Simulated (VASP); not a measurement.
# CaF2 (Fluorite): how numerical settings change the zone-centre modes

Aim: test the modes of CaF2 (Fluorite) against the numerical settings. The starting structure is a measured crystal structure from the Crystallography Open Database.

Method: Kohn-Sham DFT with plane waves and PAW; LDA, in VASP 6.6.1.

### 1. Set-up

Symmetry: Fm-3m, No. 225, cubic system. Conventional cell: a = 5.462 Å, b = 5.462 Å, c = 5.462 Å, α = 90.00°, β = 90.00°, γ = 90.00°. Nearest to Ca lie 8 F at 2.37 Å. F has 4 Ca at 2.37 Å nearest. Farther neighbours and most contacts between anions are not listed.

### 2. Reference modes

The cell comes from a relaxation at this level, not shown (38.01 Å³).

File INCAR:

```
SYSTEM = CaF2
PREC = Accurate
ENCUT = 520
EDIFF = 1E-08
NELM = 100
ISMEAR = 0
SIGMA = 0.03
LREAL = .FALSE.
ALGO = Normal
GGA = CA
NBANDS = 18
LORBIT = 11
LWAVE = .FALSE.
LCHARG = .FALSE.
KPAR = 2
IBRION = 8
LEPSILON = .TRUE.
ISIF = 2
```

File POSCAR:

```
CaF2
1.0
    0.0000000000      2.6685766501      2.6685766501
    2.6685766501      0.0000000000      2.6685766501
    2.6685766501      2.6685766501      0.0000000000
Ca F
1 2
Direct
    0.0000000000      0.0000000000      0.0000000000
    0.7500000000      0.7500000000      0.7500000000
    0.2500000000      0.2500000000      0.2500000000
```

File KPOINTS:

```
Automatic mesh
0
Gamma
8 8 8
0 0 0
```

PAW data sets: Ca_sv and F (LDA family, release 64).

Started as:

```console
$ mpirun -np 2 vasp_std
```

The program printed:

```text
[banner, memory and clock lines left out]
running    2 mpi-ranks, on    1 nodes
 distrk:  each k-point on    1 cores,    2 groups
 distr:  one band on    1 cores,    1 groups

 POSCAR found type information on POSCAR CaF
 POSCAR found :  2 types and       3 ions
 LDA part: xc-table for (Slater(with rela. corr.)+CA(PZ))
 , standard interpolation
 POSCAR, INCAR and KPOINTS ok, starting setup
 FFT: planning ... GRIDC
 FFT: planning ... GRID_SOFT
 FFT: planning ... GRID
 WAVECAR not read
 entering main loop
       N       E                     dE             d eps       ncg     rms          rms(c)
DAV:   1     0.218374828174E+03    0.21837E+03   -0.13787E+04  1044   0.137E+03
DAV:   2    -0.950956078764E+01   -0.22788E+03   -0.22236E+03  1280   0.373E+02
DAV:   3    -0.199258480854E+02   -0.10416E+02   -0.10382E+02  1130   0.843E+01
DAV:   4    -0.202848810370E+02   -0.35903E+00   -0.35870E+00  1720   0.121E+01
DAV:   5    -0.202875502698E+02   -0.26692E-02   -0.26692E-02  1162   0.116E+00    0.770E+00
DAV:   6    -0.190689494991E+02    0.12186E+01   -0.53186E+00  1074   0.164E+01    0.303E+00
DAV:   7    -0.190270193715E+02    0.41930E-01   -0.15580E-01  1222   0.373E+00    0.165E+00
DAV:   8    -0.190067815701E+02    0.20238E-01   -0.30832E-02  1284   0.195E+00    0.169E-01
DAV:   9    -0.190071993592E+02   -0.41779E-03   -0.42646E-03  1406   0.506E-01    0.112E-01
DAV:  10    -0.190073422127E+02   -0.14285E-03   -0.40274E-04  1174   0.170E-01    0.215E-02
DAV:  11    -0.190073483374E+02   -0.61248E-05   -0.24833E-05  1192   0.520E-02    0.973E-03
DAV:  12    -0.190073475540E+02    0.78343E-06   -0.90759E-06  1654   0.281E-02    0.313E-03
DAV:  13    -0.190073476424E+02   -0.88360E-07   -0.10381E-06  1156   0.106E-02    0.192E-03
DAV:  14    -0.190073475841E+02    0.58293E-07   -0.30478E-07  1156   0.408E-03    0.273E-04
DAV:  15    -0.190073475842E+02   -0.13370E-09   -0.30922E-09   610   0.624E-04
   1 F= -.19007348E+02 E0= -.19007348E+02  d E =-.204624E-30
 Linear response reoptimize wavefunctions to high precision
DAV:   1    -0.190073475842E+02    0.43201E-10   -0.12559E-09   948   0.357E-04
DAV:   2    -0.190073475843E+02   -0.77307E-10   -0.34181E-10   548   0.134E-04
 Linear response G [H, r] |phi>, progress :
  Direction:   1
       N       E                     dE             d eps       ncg     rms
RMM:   1    -0.812364928607E+02   -0.81236E+02    0.54853E+02  1919   0.151E+02
RMM:   2    -0.819782633031E+02   -0.74177E+00   -0.12530E+01  1726   0.296E+01
RMM:   3    -0.827238087758E+02   -0.74555E+00   -0.41852E+00  2211   0.860E+00
RMM:   4    -0.828829854972E+02   -0.15918E+00   -0.75950E-01  2458   0.313E+00
RMM:   5    -0.829149406761E+02   -0.31955E-01   -0.13491E-01  2421   0.116E+00
RMM:   6    -0.829193371775E+02   -0.43965E-02   -0.28403E-02  2455   0.497E-01
RMM:   7    -0.829204275100E+02   -0.10903E-02   -0.61544E-03  2441   0.218E-01
RMM:   8    -0.829205896731E+02   -0.16216E-03    0.26540E-03  2343   0.984E-02
RMM:   9    -0.829206773925E+02   -0.87719E-04   -0.17346E-02  2355   0.458E-02
RMM:  10    -0.829206844894E+02   -0.70969E-05   -0.16559E-04  2350   0.224E-02
RMM:  11    -0.829206995557E+02   -0.15066E-04   -0.69702E-03  2367   0.106E-02
RMM:  12    -0.829206951110E+02    0.44447E-05   -0.12999E-03  2312   0.523E-03
RMM:  13    -0.829206962503E+02   -0.11393E-05   -0.20317E-03  2220   0.260E-03
RMM:  14    -0.829206940397E+02    0.22106E-05   -0.47154E-04  2053   0.127E-03
RMM:  15    -0.829206950895E+02   -0.10498E-05   -0.53703E-04  1835   0.650E-04
RMM:  16    -0.829206943511E+02    0.73842E-06   -0.11037E-04  1648   0.342E-04
RMM:  17    -0.829206945574E+02   -0.20631E-06   -0.13156E-04  1476   0.189E-04
RMM:  18    -0.829206943512E+02    0.20619E-06   -0.26498E-05  1354   0.113E-04
RMM:  19    -0.829206944646E+02   -0.11340E-06   -0.30054E-05  1197   0.771E-05
RMM:  20    -0.829206942962E+02    0.16842E-06   -0.25515E-06  1043   0.603E-05
RMM:  21    -0.829206943038E+02   -0.76077E-08   -0.82694E-07   980   0.537E-05
RMM:  22    -0.829206943072E+02   -0.33592E-08   -0.53692E-07   929   0.507E-05
RMM:  23    -0.829206943070E+02    0.17096E-09    0.26791E-08   902   0.487E-05
 Linear response G [H, r] |phi>, progress :
  Direction:   2
       N       E                     dE             d eps       ncg     rms
RMM:   1    -0.806230474982E+02   -0.80623E+02    0.57003E+02  1904   0.151E+02
RMM:   2    -0.809542740681E+02   -0.33123E+00   -0.13075E+01  1729   0.297E+01
RMM:   3    -0.816569315263E+02   -0.70266E+00   -0.38452E+00  2200   0.831E+00
RMM:   4    -0.818153944368E+02   -0.15846E+00   -0.72651E-01  2430   0.310E+00
RMM:   5    -0.818466996536E+02   -0.31305E-01   -0.12532E-01  2386   0.117E+00
RMM:   6    -0.818512569616E+02   -0.45573E-02   -0.28442E-02  2428   0.517E-01
RMM:   7    -0.818523643314E+02   -0.11074E-02   -0.67071E-03  2399   0.229E-01
RMM:   8    -0.818525399586E+02   -0.17563E-03    0.94115E-03  2309   0.108E-01
RMM:   9    -0.818526392531E+02   -0.99294E-04   -0.10250E-02  2309   0.517E-02
RMM:  10    -0.818526551317E+02   -0.15879E-04    0.81087E-03  2318   0.253E-02
RMM:  11    -0.818526653896E+02   -0.10258E-04   -0.16321E-03  2329   0.121E-02
RMM:  12    -0.818526614396E+02    0.39499E-05   -0.59807E-06  2315   0.607E-03
RMM:  13    -0.818526636761E+02   -0.22365E-05   -0.23762E-04  2204   0.294E-03
[...]
change of polarisation eV/A/(eV/A) component  2 :     0.000     0.285    -0.002
 dielectric tensor                  component  2 :     0.002     2.359    -0.009
 Linear response to external field, progress :
  Direction:   3
       N       E                     dE             d eps       ncg     rms          rms(c)
RMM:   1    -0.150806209401E+00   -0.15081E+00   -0.20618E-01  4480   0.361E+00
RMM:   2    -0.153290365195E+00   -0.24842E-02   -0.23393E-02  3909   0.790E-01    0.683E-01
RMM:   3    -0.145966024595E+00    0.73243E-02   -0.92568E-03  3792   0.705E-01    0.335E-01
RMM:   4    -0.148255867385E+00   -0.22898E-02   -0.46258E-03  4105   0.531E-01    0.101E-01
RMM:   5    -0.150872694865E+00   -0.26168E-02   -0.18234E-03  4355   0.240E-01    0.205E-02
RMM:   6    -0.151270092987E+00   -0.39740E-03   -0.41205E-04  4696   0.899E-02    0.113E-02
RMM:   7    -0.151356738450E+00   -0.86645E-04   -0.71215E-05  4591   0.384E-02    0.326E-03
RMM:   8    -0.151326602580E+00    0.30136E-04   -0.30215E-05  4777   0.177E-02    0.299E-03
RMM:   9    -0.151330323483E+00   -0.37209E-05   -0.12838E-05  4940   0.810E-03    0.314E-03
RMM:  10    -0.151328061057E+00    0.22624E-05   -0.76543E-06  4789   0.441E-03    0.561E-03
RMM:  11    -0.151341195207E+00   -0.13134E-04   -0.22240E-06  4321   0.377E-03    0.110E-03
RMM:  12    -0.151344607145E+00   -0.34119E-05   -0.10098E-06  4700   0.182E-03    0.792E-04
RMM:  13    -0.151345369230E+00   -0.76208E-06   -0.84279E-07  4757   0.669E-04    0.883E-04
RMM:  14    -0.151345931846E+00   -0.56262E-06   -0.29594E-07  4293   0.394E-04    0.617E-04
RMM:  15    -0.151345816268E+00    0.11558E-06   -0.24103E-07  4511   0.213E-04    0.410E-04
RMM:  16    -0.151345458007E+00    0.35826E-06   -0.10834E-07  4146   0.151E-04    0.208E-04
RMM:  17    -0.151345238402E+00    0.21960E-06   -0.60449E-08  3912   0.116E-04    0.673E-05
RMM:  18    -0.151345114015E+00    0.12439E-06   -0.13734E-08  3342   0.710E-05    0.105E-05
RMM:  19    -0.151345057156E+00    0.56859E-07   -0.12150E-09  2060   0.471E-05    0.106E-06
 change of polarisation eV/A/(eV/A) component  3 :    -0.000    -0.001     0.285
 dielectric tensor                  component  3 :    -0.001    -0.004     2.359
 Linear response DOF=           2
 Linear response progress:
  Degree of freedom:   1/  2
       N       E                     dE             d eps       ncg     rms          rms(c)
RMM:   1    -0.440035526312E+00   -0.44004E+00    0.23650E-01  2526   0.944E+00
RMM:   2    -0.403364714334E+00    0.36671E-01   -0.46632E-02  3310   0.195E+00    0.215E-01
RMM:   3    -0.404277716888E+00   -0.91300E-03   -0.20211E-02  4249   0.583E-01    0.156E-01
RMM:   4    -0.404631358322E+00   -0.35364E-03   -0.33773E-03  4617   0.245E-01    0.823E-02
RMM:   5    -0.404388577650E+00    0.24278E-03   -0.37347E-04  4367   0.113E-01    0.963E-03
RMM:   6    -0.404470423134E+00   -0.81845E-04   -0.17347E-04  4823   0.528E-02    0.113E-02
RMM:   7    -0.404460004408E+00    0.10419E-04   -0.30944E-05  4902   0.229E-02    0.782E-03
RMM:   8    -0.404431315244E+00    0.28689E-04   -0.12500E-05  4752   0.121E-02    0.337E-03
RMM:   9    -0.404418362674E+00    0.12953E-04   -0.63970E-06  4784   0.695E-03    0.109E-03
RMM:  10    -0.404416734965E+00    0.16277E-05   -0.59482E-06  5065   0.404E-03    0.795E-04
RMM:  11    -0.404413701528E+00    0.30334E-05   -0.33397E-06  4649   0.266E-03    0.145E-04
RMM:  12    -0.404413150472E+00    0.55106E-06   -0.20006E-06  5014   0.174E-03    0.523E-05
RMM:  13    -0.404413251220E+00   -0.10075E-06   -0.85202E-07  5267   0.118E-03    0.669E-05
RMM:  14    -0.404413299437E+00   -0.48218E-07   -0.60581E-07  5016   0.853E-04    0.934E-05
[...]
RMM:  18    -0.404413344340E+00   -0.27769E-07    0.52353E-08  4429   0.312E-04    0.130E-04
RMM:  19    -0.404413606048E+00   -0.26171E-06    0.12304E-07  4112   0.264E-04    0.106E-04
RMM:  20    -0.404414015874E+00   -0.40983E-06    0.10525E-07  4306   0.226E-04    0.634E-05
RMM:  21    -0.404414351045E+00   -0.33517E-06    0.14810E-07  4431   0.181E-04    0.291E-05
RMM:  22    -0.404414502847E+00   -0.15180E-06    0.13457E-07  4535   0.133E-04    0.153E-05
RMM:  23    -0.404414597976E+00   -0.95129E-07    0.12064E-07  4614   0.106E-04    0.380E-06
RMM:  24    -0.404414613260E+00   -0.15284E-07    0.98119E-08  4509   0.806E-05    0.754E-07
RMM:  25    -0.404414612825E+00    0.43488E-09    0.83482E-08  4091   0.644E-05    0.102E-06
 first order change of Fermi-energy  -0.19846E-04
 force on displaced ion       1 direction 1 :  -5.709   0.000   0.000
 Born effective charge ion    1 direction 1 :   2.376   0.000   0.000
 Linear response progress:
  Degree of freedom:   2/  2
       N       E                     dE             d eps       ncg     rms          rms(c)
RMM:   1    -0.535028852849E+00   -0.53503E+00    0.49235E-01  6824   0.449E+00
RMM:   2    -0.522235102886E+00    0.12794E-01   -0.14036E-02  5727   0.905E-01    0.891E-02
RMM:   3    -0.523526840385E+00   -0.12917E-02   -0.14618E-03  6899   0.208E-01    0.459E-02
RMM:   4    -0.525169774442E+00   -0.16429E-02   -0.62184E-04  6760   0.132E-01    0.999E-03
RMM:   5    -0.525316188065E+00   -0.14641E-03   -0.20370E-04  8100   0.506E-02    0.389E-03
RMM:   6    -0.525294390978E+00    0.21797E-04   -0.28198E-05  8265   0.194E-02    0.158E-03
RMM:   7    -0.525282723626E+00    0.11667E-04   -0.49831E-06  8226   0.798E-03    0.505E-04
RMM:   8    -0.525283256872E+00   -0.53325E-06   -0.98831E-07  8448   0.344E-03    0.181E-04
RMM:   9    -0.525284349314E+00   -0.10924E-05    0.10579E-06  8398   0.152E-03    0.754E-05
RMM:  10    -0.525284053778E+00    0.29554E-06   -0.17258E-06  8521   0.725E-04    0.445E-05
RMM:  11    -0.525284105609E+00   -0.51830E-07   -0.24469E-08  8686   0.343E-04    0.115E-05
RMM:  12    -0.525284083373E+00    0.22236E-07   -0.19726E-07  8971   0.164E-04    0.672E-06
RMM:  13    -0.525284032160E+00    0.51213E-07   -0.66574E-08  8773   0.782E-05    0.683E-06
RMM:  14    -0.525284084655E+00   -0.52494E-07   -0.16422E-08  8736   0.380E-05    0.251E-06
RMM:  15    -0.525284102962E+00   -0.18307E-07    0.26839E-09  8899   0.187E-05    0.105E-06
RMM:  16    -0.525284095392E+00    0.75696E-08    0.24415E-09  8019   0.902E-06    0.168E-06
 first order change of Fermi-energy   0.39593E-04
 force on displaced ion       2 direction 1 :  -5.452   0.000   0.000
 Born effective charge ion    2 direction 1 :  -1.189   0.000   0.000
 Born effective charges drift removed
 Linear response finished
```

Wall time 5.4 min (2 MPI ranks of Intel Xeon Platinum 8488C (Sapphire Rapids), shared host); peak memory 0.68 GiB.

The logs omit lines about the potential files and the build; timing stands in the text.

(Continued in part 2 of 3.)

[Lines on the potential files, build, host, timing and source positions are cut from VASP's logs without a mark.]

[Logs are printed without paths, hosts, clocks, repeated set-up lines and the standing remarks that a program may print on its own settings, such as how far it seeks lower states.]

[Hosts, paths, dates, database ids (printed as entryN), source tags and the programs' standing remarks are cut or masked in the printed files.]
